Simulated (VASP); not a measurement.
# NbW (Cmmm) in VASP: notebook

NbW is run at these levels: r2SCAN; tasks: electric field gradients.

Everything below comes from runs of VASP 6.6.1. Logs are shortened: lines on timing, memory, paths and dates and some standing lists are left out, and cuts for length are marked.

## 1. The cell of the first run

It takes space group Cmmm (No. 65, orthorhombic). The conventional cell has a = 2.383 Å, b = 3.350 Å, c = 3.388 Å, α = 90.00°, β = 90.00°, γ = 90.00°. Within 2.7 Å of Nb (site symmetry mmm) lie 6 Nb at 2.06 to 2.38 Å and 8 W at 2.07 to 2.38 Å. W (site symmetry mmm) has 6 W at 2.06 to 2.38 Å and 8 Nb at 2.07 to 2.38 Å within 2.7 Å.

## 2. Electric field gradients, r2SCAN (6.76 Å³/atom)

Input file POSCAR:

```
NbW
1.0
    1.1917320608     -1.6752225931      0.0000000000
    1.1917320608      1.6752225931      0.0000000000
    0.0000000000      0.0000000000      3.3881998376
Nb W
1 1
Direct
    0.0000000000      0.0000000000      0.0000000000
    0.5000000000      0.5000000000      0.5000000000
```

Input file INCAR.step1:

```
SYSTEM = NbW
  PREC = Accurate
  ENCUT = 520
  ISMEAR = -1
  SIGMA = 0.05
  LREAL = .False.
  LASPH = .True.
  NELM = 80
  NBANDS = 20
  GGA = PE
  ALGO = Normal
  EDIFF = 1E-4
  LWAVE = .True.
  LCHARG = .False.
```

Input file INCAR.step2:

```
SYSTEM = NbW
  PREC = Accurate
  ENCUT = 520
  EDIFF = 1E-8
  ISMEAR = -1
  SIGMA = 0.05
  LREAL = .False.
  LASPH = .True.
  NELM = 80
  ALGO = Normal
  ISIF = 2
  LWAVE = .False.
  LCHARG = .False.
  METAGGA = R2SCAN
  LMIXTAU = .True.
  LEFG = .True.
  NBANDS = 20
  ISTART = 1
```

Input file KPOINTS:

```
regular mesh
0
Gamma
  14 14 8
  0 0 0
```

Potentials or basis: VASP PAW PBE potentials, release 64 (Nb_sv, W_sv).

Run with:

```sh
> cat potpaw_PBE.64/Nb_sv/POTCAR potpaw_PBE.64/W_sv/POTCAR > POTCAR
> cp INCAR.step1 INCAR
> mpirun -np 1 vasp_std > vasp.out
> cp INCAR.step2 INCAR
> mpirun -np 1 vasp_std > vasp.out
```

OUTCAR:

```text
SYSTEM = NbW
   PREC = Accurate
   ENCUT = 520
   EDIFF = 1E-8
   ISMEAR = -1
   LREAL = .False.
   LASPH = .True.
   NELM = 80
   ISIF = 2
   METAGGA = R2SCAN
   ISTART = 1

 ion  position               nearest neighbor table
   1  0.000  0.000  0.000-   2 2.07   2 2.07   2 2.07   2 2.07   2 2.38   2 2.38   2 2.38   2 2.38

   2  0.500  0.500  0.500-   1 2.07   1 2.07   1 2.07   1 2.07   1 2.38   1 2.38   1 2.38   1 2.38

  LATTYP: Found a base centered orthorhombic cell.
 ALAT       =     2.3834641216
 B/A-ratio  =     1.4057040573
 C/A-ratio  =     1.4215443005

  Lattice vectors:

 A1 = (   1.1917320608,  -1.6752225931,   0.0000000000)
 A2 = (   1.1917320608,   1.6752225931,   0.0000000000)
 A3 = (   0.0000000000,   0.0000000000,   3.3881998376)

Analysis of symmetry for initial positions (statically):
=====================================================================
 Subroutine PRICEL returns:
 Original cell was already a primitive cell.

 Routine SETGRP: Setting up the symmetry group for a
 base centered orthorhombic supercell.

 Subroutine GETGRP returns: Found  8 space group operations
 (whereof  8 operations were pure point group operations)
 out of a pool of  8 trial point group operations.

The static configuration has the point symmetry D_2h.

Analysis of symmetry for dynamics (positions and initial velocities):
=====================================================================
 Subroutine PRICEL returns:
 Original cell was already a primitive cell.

 Routine SETGRP: Setting up the symmetry group for a
 base centered orthorhombic supercell.

 Subroutine GETGRP returns: Found  8 space group operations
 (whereof  8 operations were pure point group operations)
 out of a pool of  8 trial point group operations.

The dynamic configuration has the point symmetry D_2h.

 Subroutine INISYM returns: Found  8 space group operations
 (whereof  8 operations are pure point group operations),
 and found     1 'primitive' translations

----------------------------------------------------------------------------------------

                                     Primitive cell

  volume of cell :      13.5285

  direct lattice vectors                    reciprocal lattice vectors
     1.191732061 -1.675222593  0.000000000     0.419557396 -0.298467799  0.000000000
     1.191732061  1.675222593  0.000000000     0.419557396  0.298467799  0.000000000
     0.000000000  0.000000000  3.388199838     0.000000000  0.000000000  0.295141977

  length of vectors
     2.055868683  2.055868683  3.388199838     0.514889731  0.514889731  0.295141977

  position of ions in fractional coordinates (direct lattice)
     0.000000000  0.000000000  0.000000000
     0.500000000  0.500000000  0.500000000

  ion indices of the primitive-cell ions
   primitive index   ion index
                 1           1
                 2           2

----------------------------------------------------------------------------------------

 KPOINTS: regular mesh

Automatic generation of k-mesh.
 Grid dimensions read from file:
 generate k-points for:   14   14    8

 Generating k-lattice:

  Cartesian coordinates                     Fractional coordinates (reciprocal lattice)
     0.029968385 -0.021319128  0.000000000     0.071428571  0.000000000  0.000000000
     0.029968385  0.021319128  0.000000000     0.000000000  0.071428571  0.000000000
     0.000000000  0.000000000  0.036892747     0.000000000  0.000000000  0.125000000

  Length of vectors
     0.036777838  0.036777838  0.036892747

  Shift w.r.t. Gamma in fractional coordinates (k-lattice)
     0.000000000  0.000000000  0.000000000

 Subroutine IBZKPT returns following result:
 ===========================================

 Found    285 irreducible k-points:

 Following reciprocal coordinates:
            Coordinates               Weight
  0.000000  0.000000  0.000000      1.000000
  0.071429 -0.000000  0.000000      4.000000
  0.142857  0.000000  0.000000      4.000000
  0.214286 -0.000000  0.000000      4.000000
  0.285714 -0.000000  0.000000      4.000000
  0.357143  0.000000  0.000000      4.000000
[... 16 lines left out ...]
  0.214286  0.142857  0.000000      4.000000
  0.285714  0.142857  0.000000      4.000000
 [... further k-points ...]
   k-points           NKPTS =    285   k-points in BZ     NKDIM =    285   number of bands    NBANDS=     20
   number of dos      NEDOS =    301   number of ions     NIONS =      2
   total plane-waves  NPLWV =   7168
   dimension x,y,z NGX =    16 NGY =   16 NGZ =   28
   dimension x,y,z NGXF=    32 NGYF=   32 NGZF=   56
   ions per type =               1   1
   NGX,Y,Z   is equivalent  to a cutoff of  12.94, 12.94, 13.74 a.u.
   NGXF,Y,Z  is equivalent  to a cutoff of  25.88, 25.88, 27.48 a.u.
 SYSTEM =  NbW
   PREC   = accura    normal or accurate (medium, high low for compatibility)
   ISTART =      1    job   : 0-new  1-cont  2-samecut
   ICHARG =      0    charge: 1-file 2-atom 10-const
   ISPIN  =      1    spin polarized calculation?
   LNONCOLLINEAR =      F non collinear calculations
   LSORBIT =      F    spin-orbit coupling
   LASPH  =      T    aspherical Exc in radial PAW
   ENCUT  =  520.0 eV  38.22 Ry    6.18 a.u.   3.82  3.82  6.30*2*pi/ulx,y,z
   NELM   =     80;   NELMIN=  2; NELMDL=  0     # of ELM steps
   EDIFF  = 0.1E-07   stopping-criterion for ELM
   LREAL  =      F    real-space projection
   EDIFFG = 0.1E-06   stopping-criterion for IOM
   NSW    =      0    number of steps for IOM
   IBRION =     -1    ionic relax: 0-MD 1-quasi-New 2-CG
   NFREE  =      0    steps in history (QN), initial steepest desc. (CG)
   ISIF   =      2    stress and relaxation
   ISYM   =      2    0-nonsym 1-usesym 2-fastsym
   POTIM  = 0.5000    time-step for ionic-motion
   TEBEG  =    0.0;   TEEND  =   0.0 temperature during run
   PSTRESS=    0.0 pullay stress
   NELECT =      27.0000    total number of electrons
   NUPDOWN=      -1.0000    fix difference up-down
   EMIN   =  10.00;   EMAX   =-10.00  energy-range for DOS
   EFERMI =   0.00;   METHOD = LEGACY
   ISMEAR =    -1;   SIGMA  =   0.05  broadening in eV -4-tet -1-fermi 0-gaus
   EFERMI_NEDOS =   21; number of points for ismear=-14 and -15
   IALGO  =     38    algorithm
   IMIX   =      4    mixing-type and parameters
     AMIX     =   0.40;   BMIX     =  1.00
     AMIX_MAG =   1.60;   BMIX_MAG =  1.00
  volume/ion in A,a.u.               =       6.76        45.65
  Fermi-wavevector in a.u.,A,eV,Ry     =   2.061165  3.895037 57.802991  4.248400
  Thomas-Fermi vector in A             =   3.061331
   LORBIT       =      0    0 simple, 1 ext, 2 COOP (PROOUT), +10 PAW based schemes
   METAGGA = R2SCAN    functional components
   LHFCALC =     F    Hartree Fock is set to
   AEXX    =    0.0000 exact exchange contribution
   IVDW    =     0    specifies the selected vdW correction
   LEPSILON=     F    determine dielectric tensor
   LRPA    =     F    only Hartree local field effects (RPA)
 non-spin polarized calculation
  energy-cutoff  :      520.00
  volume of cell :       13.53
 maximum number of plane-waves:       380
   NGX =  7   NGY =  7   NGZ = 13

 number of electron      26.9999998 magnetization

 Free energy of the ion-electron system (eV)
  ---------------------------------------------------
  ext. energy  EPLUGINS =         0.00000000
  ---------------------------------------------------
  free energy    TOTEN  =       -37.62593863 eV

  energy without entropy =      -37.61653807  energy(sigma->0) =      -37.62123835

 E-fermi :  31.9414     XC(G=0): -20.8560

 val. band max:       31.9370004092   @ k =   0.4286  -0.0000   0.1250
 cond. band min:      31.9446249677   @ k =  -0.4286   0.2143   0.3750
 fundamental gap:      0.0076245585
 Fermi energy:        31.9413771836

 k-point     1 :       0.0000    0.0000    0.0000
  band No.  band energies     occupation
      1     -48.0709      2.00000
      2     -30.0296      2.00000
      3     -15.9818      2.00000
      4      -7.6350      2.00000
      5      -5.4192      2.00000
      6      -0.2041      2.00000
[... 12 lines left out ...]
     19      44.0775      0.00000
     20      44.5348      0.00000
[... 507 lines left out ...]
 k-point    24 :       0.2857    0.1429    0.0000
  band No.  band energies     occupation
      1     -46.4294      2.00000
      2     -27.9673      2.00000
      3     -13.5198      2.00000
      4     -12.6997      2.00000
      5      -9.4359      2.00000
      6      -6.3552      2.00000
[... 12 lines left out ...]
     19      44.4187      0.00000
     20      52.0336      0.00000

 [... further k-points ...]

------------------------ aborting loop because EDIFF is reached ----------------------------------------

  FORCE on cell =-STRESS in cart. coord.  units (eV):
  Direction    XX          YY          ZZ          XY          YZ          ZX
  --------------------------------------------------------------------------------------
  -------------------------------------------------------------------------------------
  Total      111.2959848    112.5047950    111.1020083     -0.0000000      0.0000000      0.0000000
  in kB    13180.7438870  13323.9028490  13157.7713141     -0.0000000      0.0000000      0.0000000
  external PRESSURE =   13220.8060167 kB  Pullay stress =       0.0000000 kB

 VOLUME and BASIS-vectors are now :
 -----------------------------------------------------------------------------
  energy-cutoff  :      520.00
  volume of cell :       13.53
      direct lattice vectors                 reciprocal lattice vectors
     1.191732061 -1.675222593  0.000000000     0.419557396 -0.298467799  0.000000000
     1.191732061  1.675222593  0.000000000     0.419557396  0.298467799  0.000000000
     0.000000000  0.000000000  3.388199838     0.000000000  0.000000000  0.295141977

 POSITION                                       TOTAL-FORCE (eV/Angst)
 -----------------------------------------------------------------------------------
      0.00000      0.00000      0.00000        -0.000000      0.000000      0.000000
      1.19173      0.00000      1.69410         0.000000     -0.000000      0.000000
 -----------------------------------------------------------------------------------
    total drift:                                0.000000      0.000000      0.000000

  FREE ENERGIE OF THE ION-ELECTRON SYSTEM (eV)
  ---------------------------------------------------
  free  energy   TOTEN  =       -37.6259386292 eV

  energy  without entropy=      -37.6165380741  energy(sigma->0) =      -37.62123835

 Electric field gradients (V/A^2)
---------------------------------------------------------------------
 ion       V_xx      V_yy      V_zz      V_xy      V_xz      V_yz
---------------------------------------------------------------------
   1      37.829    40.233   -78.062     0.000     0.000     0.000
   2     -60.999   -80.149   141.149    -0.000    -0.000    -0.000
---------------------------------------------------------------------

 Electric field gradients after diagonalization (V/A^2)
 (convention: |V_zz| > |V_xx| > |V_yy|)
----------------------------------------------------------------------
 ion       V_xx      V_yy      V_zz     asymmetry (V_yy - V_xx)/ V_zz
----------------------------------------------------------------------
   1      40.233    37.829   -78.062       0.031
   2     -80.149   -60.999   141.149       0.136
----------------------------------------------------------------------

           NMR quadrupolar parameters

 Cq : quadrupolar parameter    Cq=e*Q*V_zz/h
 eta: asymmetry parameters     (V_yy - V_xx)/ V_zz
 Q  : nuclear electric quadrupole moment in mb (millibarn)
----------------------------------------------------------------------
 ion       Cq(MHz)       eta       Q (mb)
----------------------------------------------------------------------
   1      -0.189       0.031       1.000
   2       0.341       0.136       1.000
----------------------------------------------------------------------
```

It took 7 min on 1 thread of Intel Xeon 8259CL, shared host; peak memory 0.2 GiB.

The run converged, but its numbers aren't listed here, since they failed a check.

Caveat: atoms lie so close that the PAW spheres overlap strongly, which falsifies energies and pressures; the stress differs along the axes, from 1316 to 1332 GPa; without QUAD_EFG the Cq values of the log hold for a quadrupole moment of 1 mb, not for the nuclei; the PAW data sets were made with another functional, which shifts forces and pressure a little; spin-orbit coupling is left out, which moves the levels of the heavy elements.

[end of part 1 of 2]
